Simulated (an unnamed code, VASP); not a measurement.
# Cross-check of CePd3 between VASP and the unnamed code, part 2 of 2

One calculation is typed for both programs; each brings its own data sets and cutoff. How far apart do they land? The cell is taken from a series of VASP runs on this material, whose earlier steps may have relaxed, scaled or displaced it; both programs get it as it stands.

VASP 6.6.1 and the unnamed code.

So far: The structure; VASP: relaxation of cell and atoms, PBEsol, DFT+U.

In doubt: a part-filled 4f shell, where there is one, can sit in one of many states, so energies may not be the lowest and differences between runs may mislead; derivatives with an open 4f shell can jump between states, which bears on forces and vibrations.

## (3) the unnamed code: relaxation of cell and atoms, PBEsol, DFT+U

Level of this step: the unnamed code beside VASP: Kohn-Sham DFT, plane waves, PBEsol, DFT+U (unnamed code).

The unnamed code runs on its default PAW (the set named soft_2) files.

The same cell, functional, mesh and smearing now go to the unnamed code, which takes its cutoff from its data sets.

Contents of input.yaml:

```yaml
crystal:
  lattice:
    - [4.106491999, 0.0, 0.0]
    - [0.0, 4.106491999, 0.0]
    - [0.0, 0.0, 4.106491999]
  atoms:
    - { symbol: Ce, position: [0.0, 0.0, 0.0], spin: 1.0 }
    - { symbol: Pd, position: [0.5, 0.5, 0.0] }
    - { symbol: Pd, position: [0.0, 0.5, 0.5] }
    - { symbol: Pd, position: [0.5, 0.0, 0.5] }
hamiltonian:
  xc: pbesol
  pseudopotentials: { kind: paw }
  hubbard: { sites: [{ species: Ce, l: f, u_eff: 6.0 }] }
magnetization:
  spin_polarized: true
kpoints:
  mp_grid: { grid: [8, 8, 8] }
scf:
  occupations: { method: methfessel_paxton, width: 0.15 }
relax:
  f_tol: 0.01
  max_steps: 60
  cell: { stress_tol: 0.05 }
output:
  forces: true
  stress: true
```

On the command line:

```
$ dft run input.yaml --threads 4 --pin off --max-ram 9216MiB --backend cpu --events-out ev --progress --plain --runs-dir out
```

Numbers of over 12 decimals in the logs are rounded to 6 here.

The program printed:

```text
Ce: projections on atomic orbitals take those of the free atom [Kr 4d10] 4f1 5s2 5p6 5d1 6s2, of charge +0.00 (hamiltonian.pseudopotentials.projection_atoms); the dataset's partial waves leave at most 1.4e-5 of an orbital's norm unspanned inside its sphere
Pd: projections on atomic orbitals take those of the free atom [Ar 3d10] 4s2 4p6 4d10, of charge +0.00 (hamiltonian.pseudopotentials.projection_atoms); the dataset's partial waves leave at most 1.0e-5 of an orbital's norm unspanned inside its sphere
band count auto-derived: 43, from the close of a first SCF at 41 (N_el = 66.0; filled up to band 33; 41 by the electrons, moments and atoms)
Engine: dft, aarch64-unknown-linux-gnu
Pseudopotentials: kind: paw
Pseudopotential: Ce, paw, valence charge 12, recommended cutoff 420 eV (normal), Ce.paw
Pseudopotential: Pd, paw, valence charge 18, recommended cutoff 420 eV (normal), Pd.paw
Functional definition: PBEsol
  exchange = pbesol_x
  correlation = pbesol_c
Crystal: 4 atoms, lattice volume = 69.249 Å³
Basis set: ecut = 420 eV, 1357 PW (Γ), exchange–correlation on 60×60×60 points (8 copies of the dense FFT grid, shifted against one another)
Bands: 41, of which v1, the nominal top of the filled ones, is band 33 counted from 1 (32 counted from 0)
Symmetry: 48 space group operations
Space group: Pm-3m (ITA 221), of the structure as read, at distance tolerance 4.1e-5 Å
Magnetic group: BNS 221.92 (UNI 1594), of the structure as read, at distance tolerance 4.1e-5 Å
k-points: 35 of 512
Non-local potential: Ce, projectors of the file, l = 0: 3, l = 1: 2, l = 2: 2, l = 3: 3
Non-local potential: Pd, projectors of the file, l = 0: 2, l = 1: 2, l = 2: 2, l = 3: 1
PAW form: soft (Blöchl's): semilocal exchange-correlation on the pseudo side does not see the compensation charge
PAW frozen core: Ce, regenerated for the run's functional, and the local potential with it (the file was generated under x = pbe(κ = 0.804, μ = 0.219515), c = pbe(β = 0.066725))
PAW frozen core: Pd, regenerated for the run's functional, and the local potential with it (the file was generated under x = pbe(κ = 0.804, μ = 0.219515), c = pbe(β = 0.066725))
PAW one-centre angular grid: Ce, 590 points (default); XC on 64 Gauss nodes
PAW one-centre angular grid: Pd, 590 points (default); XC on 64 Gauss nodes
Initial density: superposition of atomic densities (chi_scale 0.1, normalization cell, long waves kept (reshape's long-wave potential 0.00 eV rms))
Starting moments: Σ|m| = 1 μB on 1 of 4 sites
Initial wavefunctions: pseudopotential atomic-orbital guess
Functional: x = pbesol(κ = 0.804, μ = 0.123457), c = pbesol(β = 0.046)
SCF iter   1: F=—  HF=-27219.314898 eV  |F-HF|=—  |Δ(HF+E_count)|=         —  Δρ=1.49e-1 (↑1.49e-1 ↓1.48e-1)  dr2=6.62e1  dr2_m=1.50e-1  M=0.136 μB ∫|m|=0.490 μB  β_m=0.30  ethr=3.10e-3  ⟨swp⟩=5.0  Hψ=9711  notcnv=0
preconditioner: auto → Kerker (q_TF=auto, 2.707 Å⁻¹)  [metal: Δε(μ)=0.037 eV  Ē_g=7.702 eV  σ=0.150 eV  W_gap=0.21  n_scr=26 (ndim 8)  ℏωp=28.2 eV  f_vac=0.001  D(μ)=1.55/eV (n_scr^D=6)]
spin=Collinear: Kerker preconditioning applied to the charge; magnetization (m = ρ↑ − ρ↓) channel mixes plain (no charge-response kernel on spin).
SCF iter   2: F=—  HF=-27208.758625 eV  |F-HF|=—  |Δ(HF+E_count)|=    1.06e1  S|Δr|=    0.00e0  Δρ=7.40e-2 (↑7.40e-2 ↓7.20e-2)  dr2=1.10e1  dr2_m=9.56e-2  M=0.073 μB ∫|m|=0.270 μB  β_m=0.30  ethr=3.10e-3  ⟨swp⟩=3.7  Hψ=6787  notcnv=0  defer=114
SCF iter   3: F=—  HF=-27205.730458 eV  |F-HF|=—  |Δ(HF+E_count)|=    3.03e0  S|Δr|=    0.00e0  Δρ=3.59e-2 (↑3.59e-2 ↓3.52e-2)  dr2=1.82e0  dr2_m=4.53e-2  M=0.105 μB ∫|m|=0.251 μB  β_m=0.30  ethr=3.10e-3  ⟨swp⟩=5.2  Hψ=7002  notcnv=0  defer=64
SCF iter   4: F=—  HF=-27205.961300 eV  |F-HF|=—  |Δ(HF+E_count)|=   2.31e-1  S|Δr|=    0.00e0  Δρ=9.90e-2 (↑9.90e-2 ↓1.49e-2)  dr2=9.95e0  dr2_m=1.24e0  M=0.911 μB ∫|m|=1.256 μB  β_m=1.00  ethr=2.75e-3  ⟨swp⟩=4.4  Hψ=7658  notcnv=2  defer=18
SCF iter   5: F=—  HF=-27205.203065 eV  |F-HF|=—  |Δ(HF+E_count)|=   7.58e-1  S|Δr|=    0.00e0  Δρ=2.45e-2 (↑2.22e-2 ↓2.45e-2)  dr2=4.69e-1  dr2_m=2.22e-1  M=0.397 μB ∫|m|=0.658 μB  β_m=0.30  ethr=2.75e-3  ⟨swp⟩=3.1  Hψ=4699  notcnv=0  defer=18
SCF iter   6: F=—  HF=-27205.422172 eV  |F-HF|=—  |Δ(HF+E_count)|=   2.19e-1  S|Δr|=    0.00e0  Δρ=1.92e-2 (↑1.92e-2 ↓1.42e-2)  dr2=6.94e-1  dr2_m=3.03e-2  M=0.488 μB ∫|m|=0.748 μB  β_m=1.00  ethr=7.11e-4  ⟨swp⟩=2.8  Hψ=5578  notcnv=0  defer=29
SCF iter   7: F=—  HF=-27205.430823 eV  |F-HF|=—  |Δ(HF+E_count)|=   8.65e-3  S|Δr|=    0.00e0  Δρ=1.07e-2 (↑1.07e-2 ↓7.69e-3)  dr2=1.37e-2  dr2_m=5.26e-2  M=0.249 μB ∫|m|=0.481 μB  β_m=0.30  ethr=7.11e-4  ⟨swp⟩=3.2  Hψ=4899  notcnv=0  defer=30
SCF iter   8: F=—  HF=-27205.457415 eV  |F-HF|=—  |Δ(HF+E_count)|=   2.66e-2  S|Δr|=    0.00e0  Δρ=1.01e-2 (↑1.01e-2 ↓3.14e-3)  dr2=7.81e-2  dr2_m=2.09e-2  M=0.205 μB ∫|m|=0.422 μB  β_m=0.30  ethr=2.08e-5  ⟨swp⟩=2.3  Hψ=4954  notcnv=0  defer=26
Mixer restart at iter 8: flushing history
spin-set hold released at iteration 8 (site moments contracting): the magnetisation degrees of freedom join the quasi-Newton model from the next iteration; the mixer history was flushed
[...]
Occupation matrices written to <dir>
--- The result so far, ahead of a search for a lower minimum behind the relaxation; the run's own can be another ---
--- Relaxed structure (10 steps of the walk, 7 accepted, 3 SCFs on fresh bases) ---
  F+E_penalty+E_count = -27206.62183495 eV   max|allowed force component| = 2.419e-29 eV/Å   (the final SCF, on the basis selected at the relaxed cell)
  cell:  # Å, volume = 71.5913 Å³
    - [4.152281, -0.000612644, 0.000612644]
    - [-0.000612644, 4.152281, 0.000612644]
    - [0.000612644, 0.000612644, 4.152281]
  atoms:
    - { symbol: Ce, position: [0, 0, 0] }
    - { symbol: Pd, position: [0.500000, 0.500000, 0.0] }
    - { symbol: Pd, position: [0.0, 0.5, 0.5] }
    - { symbol: Pd, position: [0.5, 0, 0.5] }
--- Search for a lower minimum behind the relaxation: the rows below count on from the relaxation's ---
Stability of the state it starts from, as read at its close in the collinear treatment: not read, because cold or Methfessel-Paxton smearing, or corrected tetrahedra, fill the levels in a way that the test cannot read (fill_not_monotonic); its run was given moments
iter 1 solved again at ethr=8.98e-9 eV; its pass at ethr=3.10e-3 eV (dr2=5.93e-6 eV) is discarded
SCF iter   1: F=—  HF=-27206.621836 eV  |F-HF|=—  |Δ(HF+E_count)|=         —  Δρ=2.16e-7 (↑2.12e-7 ↓2.16e-7)  dr2=2.92e-11  dr2_m=6.85e-13  M=1.007 μB ∫|m|=1.080 μB  β_m=0.30  ethr=8.98e-9  ⟨swp⟩=5.2  Hψ=53601  notcnv=0
eigensolver tolerance schedule: the retry pair's looser diagonalisation over-reported the residual by 203266.15 of it (diagonalisation noise at 1.43 of the residual, at the tolerance the schedule requests for it); recorded, not acted on — ethr = c·dr2/N_el stays at c = 1.0e-1
spin=Collinear: Kerker preconditioning applied to the charge; magnetization (m = ρ↑ − ρ↓) channel mixes plain (no charge-response kernel on spin).
SCF iter   2: F=-27206.621835 eV  HF=-27206.621835 eV  |F-HF|=0.00e0  |Δ(HF+E_count)|=   8.46e-7  S|Δr|=    0.00e0  Δρ=1.09e-7 (↑1.09e-7 ↓1.09e-7)  dr2=1.15e-11  dr2_m=4.78e-13  M=1.007 μB ∫|m|=1.080 μB  ethr=1.00e-12  ⟨swp⟩=5.2  Hψ=26143  notcnv=0
SCF 1 converged in 2 iterations: F = -27206.621835 eV  dr2 = 1.15e-11
WARN: a single-point calculation of the run's input, under the relaxation's own `scf.mixing.negative_modes` where the relaxation goes by `scf.lower_state_search: light` itself or types `scf.max_iter`, was made at the relaxed geometry, from the density of the relaxation's final state, in 2 SCF iterations in all. It converged -0.0 meV from the relaxation's final energy, with moments (0.97, -0.01, -0.01, -0.01 Bohr magnetons, atom by atom), which does not count as lower, and the relaxation's result stands. No further magnetic order was relaxed to its end, and one can end lower (see `relax.adjacent_minimum`). [rest of the remark cut]
SCF converged after 2 iterations
Stability not checked: this state was not tested for a lower state beside it, because cold or Methfessel-Paxton smearing, or corrected tetrahedra, fill the levels in a way that the test cannot read (fill_not_monotonic; see scf.lower_state_search)
Magnetization: 1.0068 μB (33.5034 up, 32.4966 down)
Absolute magnetization: 1.0628 μB (∫|ρ↑−ρ↓|, with the PAW one-centre terms)
Spin contamination: 0.0288 ħ² per cell (⟨S²⟩ above its minimum at these occupations)
Per-site moments (μB) at R_I (Å): [(0.974218, 1.210965), (-0.00536448, 1.210965), (-0.00536448, 1.210965), (-0.00536448, 1.210965)]
Free energy (F): -27206.621835 eV
Harris-Foulkes:  -27206.621835 eV  (|F-HF|=1.46e-11)
Internal energy: -27206.623973 eV  (E = F + TS)
E sigma→0 (E₀):  -27206.622369 eV
Entropy (-TS):   0.002138 eV (0.534 meV/atom)
Fermi energy:    17.779570 eV
--- Per-component energies (eV) ---
  E_band       = -462.093091
  E_kinetic    = 1917.474774
  E_local      = -6467.958488  (includes V_loc(G=0)·N_el)
  E_nonlocal   = 624.285931
  E_hartree    = 2654.931040
  E_xc         = -725.456103
  E_vxc        = -881.611085  (∫ρ·V_xc dr)
  E_hubbard    = 0.420284  (on-site DFT+U / exact-exchange correction)
  E_vhub       = -2.534726  (the Hubbard potential's part of the band-sum identity)
  E_paw        = -16448.461384  (= ΣΔE_a)
  E_vpaw       = -961.612168  (= ΣTr[D̂ρ^β])
  E_aug_tail   = 0.000666  (compensation charges beyond the density's cutoff)
  E_ewald      = -8762.994562
  E_core_change = 1.133868  (= ΣΔE_core)
  E_smearing   = 0.002138  (= −TS)
  E_closure    = -0.000000  (closes the sum)
  Σ components = -27206.621835   (vs F -27206.621835, Δ=0.00e0)
--- Forces (eV/Å), atoms counted from 1 ---
  atom   1  Ce     0.00000000     0.00000000     0.00000000
  atom   2  Pd     0.00000000     0.00000000     0.00000000
  atom   3  Pd     0.00000000     0.00000000     0.00000000
  atom   4  Pd     0.00000000     0.00000000     0.00000000
  max |Σ_I F_I| component: 3.79e-29 eV/Å
--- Stress (GPa, compression-positive) ---
       -0.001162      -0.001578       0.001576
       -0.001576      -0.001162       0.001578
        0.001578       0.001576      -0.001162
  P = ⅓ Tr σ = -0.0012 GPa (-0.012 kbar)
--- Band table (eV; the first three rows and the last of 180) ---
  k-point 0 ↑: bands = [... 29 lower, 17.2647, 17.7247, 17.7247, 17.7261, 21.3489, 21.3489, 21.4893, 21.4893, ... 6 higher]
  k-point 1 ↑: bands = [... 29 lower, 17.1714, 17.4594, 17.4827, 17.7254, 20.3019, 21.2284, 21.3770, 21.5566, ... 6 higher]
  k-point 2 ↑: bands = [... 29 lower, 16.8312, 16.9550, 16.9574, 17.7261, 18.8885, 20.8389, 20.9014, 20.9509, ... 6 higher]
  k-point 89 ↓: bands = [... 29 lower, 17.4059, 17.4059, 18.5292, 20.3413, 20.3413, 20.3774, 21.0317, 21.0317, ... 6 higher]
--- Relaxed structure (10 steps of the walk, 7 accepted, 3 SCFs on fresh bases) ---
  F+E_penalty+E_count = -27206.62183495 eV   max|allowed force component| = 2.419e-29 eV/Å   (the final SCF, on the basis selected at the relaxed cell)
  cell:  # Å, volume = 71.5913 Å³
    - [4.152281, -0.000612644, 0.000612644]
    - [-0.000612644, 4.152281, 0.000612644]
    - [0.000612644, 0.000612644, 4.152281]
  atoms:
    - { symbol: Ce, position: [0, 0, 0] }
    - { symbol: Pd, position: [0.500000, 0.500000, 0.0] }
    - { symbol: Pd, position: [0.0, 0.5, 0.5] }
    - { symbol: Pd, position: [0.5, 0, 0.5] }
```

Elapsed: 9.2 min, on 4 threads of Arm Neoverse V1, shared host; peak memory 1.8 GiB; 36 min of CPU time.

## (4) Side by side

Known differences besides the potentials themselves: U acts on the PAW sphere in VASP and on atomic orbitals in the unnamed code, so only states and trends compare; both relaxations stop at a tolerance, which leaves soft axes loose, and VASP keeps its plane-wave basis; the data sets hold 66 valence electrons in the unnamed code (default PAW (the set named soft_2) files) and 42 in VASP; the cutoff is 420 eV in the unnamed code and 450 eV in VASP; the unnamed code makes its cores anew for this functional, VASP keeps those of its PBE data sets; the unnamed code adds a Pulay correction to the stress that steers its cell, VASP none; site moments are counted in spheres of each program's own size. Total energies have different zeros and are not compared.

The two programs side by side:

| quantity | unnamed code | VASP | difference |
| --- | --- | --- | --- |
| volume (Å³) | 71.59 | 69.25 | +3.38 % |
| edge a after relaxation, in the typed setting (Å) | 4.152 | 4.106 | +1.12 % |
| total moment (μB) | -1.01 | -0.21 | -0.80 |
| moment on Ce1 (μB) | -0.97 | -0.25 | -0.72 |

Without spin-orbit coupling the overall direction of the spins is arbitrary; the signs of the unnamed code's moments are turned here to match VASP's. By their total or site moments the two runs ended in different magnetic states; the other differences may follow from that, so they don't measure the programs' precision. The walks stopped with 0.00 GPa left in the unnamed code and 0.00 GPa in VASP; each walk ends within a tolerance, so the volume difference is uncertain by about these residues over the bulk modulus, most in soft cells.

A further unnamed-code single point at VASP's end cell gives 4.72 GPa where VASP has 0.00 GPa.

## (5) Further runs

Further runs change the set-up of one program: the unnamed code's method, potentials or start, or VASP's data sets, cutoff or form of LDA. The table gives the unnamed code less VASP for each quantity, since a change that brings one quantity closer may part another.

| run | volume (%) | total moment (μB) | edge a after relaxation, in the typed setting (%) |
| --- | --- | --- | --- |
| as above | 3.4 | -0.80 | 1.1 |
| a start from the moments at which VASP ended, with the unnamed code's search for lower states switched off | -0.12 | -0.12 | -0.039 |

The further unnamed-code run took 24 s on 4 threads of Arm Neoverse V1, shared host.

## (6) Results

| Quantity | Value |
| --- | --- |
| difference in total moment (relaxation of cell and atoms, PBEsol, DFT+U) | -0.80 μB |

The difference in total moment is -0.80 μB (relaxation of cell and atoms, PBEsol, DFT+U). The runs of the relaxation of cell and atoms, PBEsol, DFT+U pair ended with unlike moments, so it says little about numerical agreement. A pressure difference of 4.72 GPa at VASP's end cell goes with 3.4 % of volume. Relaxation of cell and atoms, PBEsol, DFT+U, a start from the moments at which VASP ended, with the unnamed code's search for lower states switched off: the difference in volume goes from 3.4 to -0.12 %; the difference in total moment goes from -0.80 to -0.12 μB; the difference in edge a after relaxation, in the typed setting goes from 1.1 to -0.039 %. In the unnamed code the state reached from VASP's moments (total -0.33 μB) lies 290 meV/atom above the first one. How closely two codes agree says nothing of how well the functional describes the real material.

[Lines on the potential files, build, host, timing and source positions are cut from VASP's logs without a mark.]

[Logs are printed without paths, hosts, clocks, repeated set-up lines and the standing remarks that a program may print on its own settings, such as how far it seeks lower states.]

[Hosts, paths, dates, database ids (printed as entryN), source tags and the programs' standing remarks are cut or masked in the printed files.]
